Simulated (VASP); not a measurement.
# SrB2Rh2 (Fddd) in VASP: single point with r2SCAN

Aim: the single point of SrB2Rh2 with r2SCAN.

Program: VASP 6.6.1. These are calculated values, not measurements. Logs are shortened: lines on timing, memory, paths and dates and some standing lists are left out, and cuts for length are marked.

## Step 1: The cell of the first run

It takes space group Fddd (No. 70, orthorhombic). The conventional cell has a = 6.055 Å, b = 9.389 Å, c = 10.613 Å, α = 90.00°, β = 90.00°, γ = 90.00°. Within 4.0 Å of Sr (site symmetry 222) lie 10 Rh at 3.07 to 3.92 Å and 10 B at 3.08 to 3.43 Å and 4 Sr at 3.85 Å. Within 2.8 Å of B (site symmetry 2) lie 4 Rh at 2.10 to 2.13 Å. Within 2.8 Å of Rh (site symmetry 2) lie 4 B at 2.10 to 2.13 Å and 3 Rh at 2.78 to 2.80 Å.

## Step 2: Single point, r2SCAN

POSCAR

```
SrB2Rh2
1.0
    0.0000000000      4.6946368409      5.3065475918
    3.0275340056      0.0000000000      5.3065475918
    3.0275340056      4.6946368409      0.0000000000
Sr B Rh
2 4 4
Direct
    0.7500000000      0.7500000000      0.7500000000
    0.5000000000      0.5000000000      0.5000000000
    0.0777951544      0.4222048456      0.0777951544
    0.4222048456      0.0777951544      0.4222048456
    0.1722048456      0.8277951544      0.1722048456
    0.8277951544      0.1722048456      0.8277951544
    0.1191465289      0.1191465289      0.3808534711
    0.3808534711      0.3808534711      0.1191465289
    0.1308534711      0.1308534711      0.8691465289
    0.8691465289      0.8691465289      0.1308534711
```

INCAR.step1

```
SYSTEM = SrB2Rh2
PREC = Accurate ; ENCUT = 520
ISMEAR = -1 ; SIGMA = 0.1
LREAL = .False. ; LASPH = .True.
NELM = 80 ; NBANDS = 57
GGA = PE ; ALGO = Normal
EDIFF = 1E-4 ; LWAVE = .True.
LCHARG = .False.
```

INCAR.step2

```
SYSTEM = SrB2Rh2
PREC = Accurate ; ENCUT = 520
EDIFF = 1E-6 ; ISMEAR = -1
SIGMA = 0.1 ; LREAL = .False.
LASPH = .True. ; NELM = 80
ALGO = Normal ; ISIF = 2
LWAVE = .False. ; LCHARG = .False.
METAGGA = R2SCAN ; LMIXTAU = .True.
NBANDS = 57 ; ISTART = 1
```

KPOINTS

```
regular mesh
0
Gamma
  5 5 5
  0 0 0
```

Potentials or basis: VASP PAW PBE potentials, release 64 (Sr_sv, B, Rh_pv).

Started as:

```console
> cat potpaw_PBE.64/Sr_sv/POTCAR potpaw_PBE.64/B/POTCAR potpaw_PBE.64/Rh_pv/POTCAR > POTCAR
> cp INCAR.step1 INCAR
> mpirun -np 1 vasp_std > vasp.out
> cp INCAR.step2 INCAR
> mpirun -np 1 vasp_std > vasp.out
```

OUTCAR:

```text
SYSTEM = SrB2Rh2
   PREC = Accurate
   ENCUT = 520
   EDIFF = 1E-6
   ISMEAR = -1
   LREAL = .False.
   LASPH = .True.
   NELM = 80
   ISIF = 2
   METAGGA = R2SCAN
   ISTART = 1

 ion  position               nearest neighbor table
   1  0.750  0.750  0.750-  10 3.07  10 3.07   9 3.07   9 3.07   3 3.08   4 3.08   6 3.14   5 3.14
                             5 3.14   6 3.14   8 3.33   7 3.33   8 3.33   7 3.33   3 3.43   3 3.43
   2  0.500  0.500  0.500-   7 3.07   7 3.07   8 3.07   8 3.07   6 3.08   5 3.08   4 3.14   3 3.14
                             3 3.14   4 3.14   9 3.33   9 3.33  10 3.33  10 3.33   6 3.43   5 3.43
   3  0.078  0.422  0.078-  10 2.10   9 2.10   7 2.13   8 2.13   1 3.08   2 3.14   2 3.14   1 3.43
                             1 3.43
   4  0.422  0.078  0.422-  10 2.10   9 2.10   7 2.13   8 2.13   1 3.08   2 3.14   2 3.14   1 3.43
                             1 3.43
   5  0.172  0.828  0.172-   8 2.10   7 2.10   9 2.13  10 2.13   2 3.08   1 3.14   1 3.14   2 3.43
                             2 3.43
   6  0.828  0.172  0.828-   8 2.10   7 2.10   9 2.13  10 2.13   2 3.08   1 3.14   1 3.14   2 3.43
                             2 3.43
   7  0.119  0.119  0.381-   5 2.10   6 2.10   3 2.13   4 2.13   8 2.78   9 2.80   9 2.80   2 3.07
                             2 3.07   1 3.33   1 3.33   1 3.92
   8  0.381  0.381  0.119-   5 2.10   6 2.10   3 2.13   4 2.13   7 2.78  10 2.80  10 2.80   2 3.07
                             2 3.07   1 3.33   1 3.33   1 3.92
   9  0.131  0.131  0.869-   3 2.10   4 2.10   5 2.13   6 2.13  10 2.78   7 2.80   7 2.80   1 3.07
                             1 3.07   2 3.33   2 3.33   2 3.92
  10  0.869  0.869  0.131-   3 2.10   4 2.10   5 2.13   6 2.13   9 2.78   8 2.80   8 2.80   1 3.07
                             1 3.07   2 3.33   2 3.33   2 3.92

  LATTYP: Found a face centered orthorhombic cell.
 ALAT       =     6.0550680112
 B/A-ratio  =     1.5506471049
 C/A-ratio  =     1.7527623412

  Lattice vectors:

 A1 = (   0.0000000000,   4.6946368409,   5.3065475918)
 A2 = (   3.0275340056,   0.0000000000,   5.3065475918)
 A3 = (   3.0275340056,   4.6946368409,   0.0000000000)

Analysis of symmetry for initial positions (statically):
=====================================================================
 Subroutine PRICEL returns:
 Original cell was already a primitive cell.

 Routine SETGRP: Setting up the symmetry group for a
 face centered orthorhombic supercell.

 Subroutine GETGRP returns: Found  8 space group operations
 (whereof  4 operations were pure point group operations)
 out of a pool of  8 trial point group operations.

The static configuration has the point symmetry D_2 .
 The point group associated with its full space group is D_2h.

Analysis of symmetry for dynamics (positions and initial velocities):
=====================================================================
 Subroutine PRICEL returns:
 Original cell was already a primitive cell.

 Routine SETGRP: Setting up the symmetry group for a
 face centered orthorhombic supercell.

 Subroutine GETGRP returns: Found  8 space group operations
 (whereof  4 operations were pure point group operations)
 out of a pool of  8 trial point group operations.

The dynamic configuration has the point symmetry D_2 .
 The point group associated with its full space group is D_2h.

 Subroutine INISYM returns: Found  8 space group operations
 (whereof  4 operations are pure point group operations),
 and found     1 'primitive' translations

----------------------------------------------------------------------------------------

                                     Primitive cell

  volume of cell :     150.8458

  direct lattice vectors                    reciprocal lattice vectors
     0.000000000  4.694636841  5.306547592    -0.165150911  0.106504511  0.094223220
     3.027534006  0.000000000  5.306547592     0.165150911 -0.106504511  0.094223220
     3.027534006  4.694636841  0.000000000     0.165150911  0.106504511 -0.094223220

  length of vectors
     7.085129668  6.109452471  5.586195237     0.217935884  0.217935884  0.217935884

  position of ions in fractional coordinates (direct lattice)
     0.750000000  0.750000000  0.750000000
     0.500000000  0.500000000  0.500000000
     0.077795154  0.422204846  0.077795154
     0.422204846  0.077795154  0.422204846
     0.172204846  0.827795154  0.172204846
     0.827795154  0.172204846  0.827795154
     0.119146529  0.119146529  0.380853471
     0.380853471  0.380853471  0.119146529
     0.130853471  0.130853471  0.869146529
     0.869146529  0.869146529  0.130853471
[... 26 lines left out ...]
     0.033030182 -0.021300902  0.018844644     0.000000000  0.200000000  0.000000000
     0.033030182  0.021300902 -0.018844644     0.000000000  0.000000000  0.200000000

  Length of vectors
     0.043587177  0.043587177  0.043587177

  Shift w.r.t. Gamma in fractional coordinates (k-lattice)
     0.000000000  0.000000000  0.000000000

 Subroutine IBZKPT returns following result:
 ===========================================

 Found     27 irreducible k-points:

 Following reciprocal coordinates:
            Coordinates               Weight
  0.000000  0.000000  0.000000      1.000000
  0.200000  0.000000 -0.000000      8.000000
  0.400000 -0.000000 -0.000000      8.000000
  0.200000  0.200000  0.000000      2.000000
  0.400000  0.200000 -0.000000      8.000000
 -0.400000  0.200000  0.000000      8.000000
[... 16 lines left out ...]
 -0.400000  0.000000  0.400000      4.000000
 -0.400000  0.200000  0.400000      4.000000
 [... further k-points ...]
   k-points           NKPTS =     27   k-points in BZ     NKDIM =     27   number of bands    NBANDS=     57
   number of dos      NEDOS =    301   number of ions     NIONS =     10
   total plane-waves  NPLWV = 108864
   dimension x,y,z NGX =    54 NGY =   48 NGZ =   42
   dimension x,y,z NGXF=   108 NGYF=   96 NGZF=   84
   ions per type =               2   4   4
   NGX,Y,Z   is equivalent  to a cutoff of  12.67, 13.06, 12.50 a.u.
   NGXF,Y,Z  is equivalent  to a cutoff of  25.34, 26.12, 25.00 a.u.
 SYSTEM =  SrB2Rh2
   PREC   = accura    normal or accurate (medium, high low for compatibility)
   ISTART =      1    job   : 0-new  1-cont  2-samecut
   ICHARG =      0    charge: 1-file 2-atom 10-const
   ISPIN  =      1    spin polarized calculation?
   LNONCOLLINEAR =      F non collinear calculations
   LSORBIT =      F    spin-orbit coupling
   LASPH  =      T    aspherical Exc in radial PAW
   ENCUT  =  520.0 eV  38.22 Ry    6.18 a.u.  13.17 11.36 10.39*2*pi/ulx,y,z
   NELM   =     80;   NELMIN=  2; NELMDL=  0     # of ELM steps
   EDIFF  = 0.1E-05   stopping-criterion for ELM
   LREAL  =      F    real-space projection
   EDIFFG = 0.1E-04   stopping-criterion for IOM
   NSW    =      0    number of steps for IOM
   IBRION =     -1    ionic relax: 0-MD 1-quasi-New 2-CG
   NFREE  =      0    steps in history (QN), initial steepest desc. (CG)
   ISIF   =      2    stress and relaxation
   ISYM   =      2    0-nonsym 1-usesym 2-fastsym
   POTIM  = 0.5000    time-step for ionic-motion
   TEBEG  =    0.0;   TEEND  =   0.0 temperature during run
   PSTRESS=    0.0 pullay stress
   NELECT =      92.0000    total number of electrons
   NUPDOWN=      -1.0000    fix difference up-down
   EMIN   =  10.00;   EMAX   =-10.00  energy-range for DOS
   EFERMI =   0.00;   METHOD = LEGACY
   ISMEAR =    -1;   SIGMA  =   0.10  broadening in eV -4-tet -1-fermi 0-gaus
   EFERMI_NEDOS =   21; number of points for ismear=-14 and -15
   IALGO  =     38    algorithm
   IMIX   =      4    mixing-type and parameters
     AMIX     =   0.40;   BMIX     =  1.00
     AMIX_MAG =   1.60;   BMIX_MAG =  1.00
  volume/ion in A,a.u.               =      15.08       101.80
  Fermi-wavevector in a.u.,A,eV,Ry     =   1.388331  2.623566 26.224732  1.927463
  Thomas-Fermi vector in A             =   2.512467
   LORBIT       =      0    0 simple, 1 ext, 2 COOP (PROOUT), +10 PAW based schemes
   METAGGA = R2SCAN    functional components
   LHFCALC =     F    Hartree Fock is set to
   AEXX    =    0.0000 exact exchange contribution
   IVDW    =     0    specifies the selected vdW correction
   LEPSILON=     F    determine dielectric tensor
   LRPA    =     F    only Hartree local field effects (RPA)
 non-spin polarized calculation
  energy-cutoff  :      520.00
  volume of cell :      150.85
 maximum number of plane-waves:      4081
 NGX is ok and might be reduce to    54
   NGX = 27   NGY = 23   NGZ = 21

 number of electron      92.0000006 magnetization

 Free energy of the ion-electron system (eV)
  ---------------------------------------------------
  ext. energy  EPLUGINS =         0.00000000
  ---------------------------------------------------
  free energy    TOTEN  =      -162.63932008 eV

  energy without entropy =     -162.58251759  energy(sigma->0) =     -162.61091883

 E-fermi :   6.8321     XC(G=0): -12.1795

 val. band max:        6.7841795336   @ k =   0.4000  -0.2000   0.2000
 cond. band min:       6.8860969331   @ k =   0.4000   0.2000   0.2000
 fundamental gap:      0.1019173996
 Fermi energy:         6.8320708793

 k-point     1 :       0.0000    0.0000    0.0000
  band No.  band energies     occupation
      1     -41.8105      2.00000
      2     -41.7996      2.00000
      3     -41.6168      2.00000
      4     -41.5759      2.00000
      5     -41.5011      2.00000
      6     -41.4951      2.00000
[... 1429 lines left out ...]
     56      11.7516      0.00000
     57      12.2919      0.00000

 [... further k-points ...]

------------------------ aborting loop because EDIFF is reached ----------------------------------------

  FORCE on cell =-STRESS in cart. coord.  units (eV):
  Direction    XX          YY          ZZ          XY          YZ          ZX
  --------------------------------------------------------------------------------------
  -------------------------------------------------------------------------------------
  Total        0.2864295      0.3802850      0.2788674      0.0000000      0.0000000      0.0000000
  in kB        3.0422523      4.0391198      2.9619334      0.0000000      0.0000000      0.0000000
  external PRESSURE =       3.3477685 kB  Pullay stress =       0.0000000 kB

 VOLUME and BASIS-vectors are now :
 -----------------------------------------------------------------------------
  energy-cutoff  :      520.00
  volume of cell :      150.85
      direct lattice vectors                 reciprocal lattice vectors
     0.000000000  4.694636841  5.306547592    -0.165150911  0.106504511  0.094223220
     3.027534006  0.000000000  5.306547592     0.165150911 -0.106504511  0.094223220
     3.027534006  4.694636841  0.000000000     0.165150911  0.106504511 -0.094223220

 POSITION                                       TOTAL-FORCE (eV/Angst)
 -----------------------------------------------------------------------------------
      4.54130      7.04196      7.95982         0.000000      0.000000     -0.000000
      3.02753      4.69464      5.30655         0.000000      0.000000     -0.000000
      1.51377      0.73044      2.65327         0.000000     -0.008991     -0.000000
      1.51377      3.96420      2.65327         0.000000      0.008991     -0.000000
      3.02753      1.61688      5.30655         0.000000      0.008991     -0.000000
      3.02753      7.77240      5.30655         0.000000     -0.008991     -0.000000
      1.51377      2.34732      1.26451         0.000000     -0.000000     -0.008064
      1.51377      2.34732      4.04203         0.000000     -0.000000      0.008064
      3.02753      4.69464      1.38876        -0.000000      0.000000      0.008064
      3.02753      4.69464      9.22433        -0.000000      0.000000     -0.008064
 -----------------------------------------------------------------------------------
    total drift:                               -0.000000     -0.000000     -0.000000

  FREE ENERGIE OF THE ION-ELECTRON SYSTEM (eV)
  ---------------------------------------------------
  free  energy   TOTEN  =      -162.6393200805 eV

  energy  without entropy=     -162.5825175888  energy(sigma->0) =     -162.61091883
```

It took 13 min on 1 thread of Intel Xeon Platinum 8488C (Sapphire Rapids), shared host; peak memory 0.47 GiB.

What came out:

* Free energy: -162.6393 eV
* Pressure: 0.3 GPa
* Largest force: 0.009 eV/Å
* Band gap on the k mesh: zero (bands 46 and 47 overlap by 0.45 eV)

Forces in eV/Å, atoms in the order of the input:
```
Sr   0.000  0.000  0.000
Sr   0.000  0.000  0.000
B    0.000 -0.009  0.000
B    0.000  0.009  0.000
B    0.000  0.009  0.000
B    0.000 -0.009  0.000
Rh   0.000  0.000 -0.008
Rh   0.000  0.000  0.008
Rh   0.000  0.000  0.008
Rh   0.000  0.000 -0.008
```

Caveat: the PAW data sets were made with another functional, which shifts forces and pressure a little.

The gap in the log of VASP goes by the Fermi energy; the results here count the filled bands.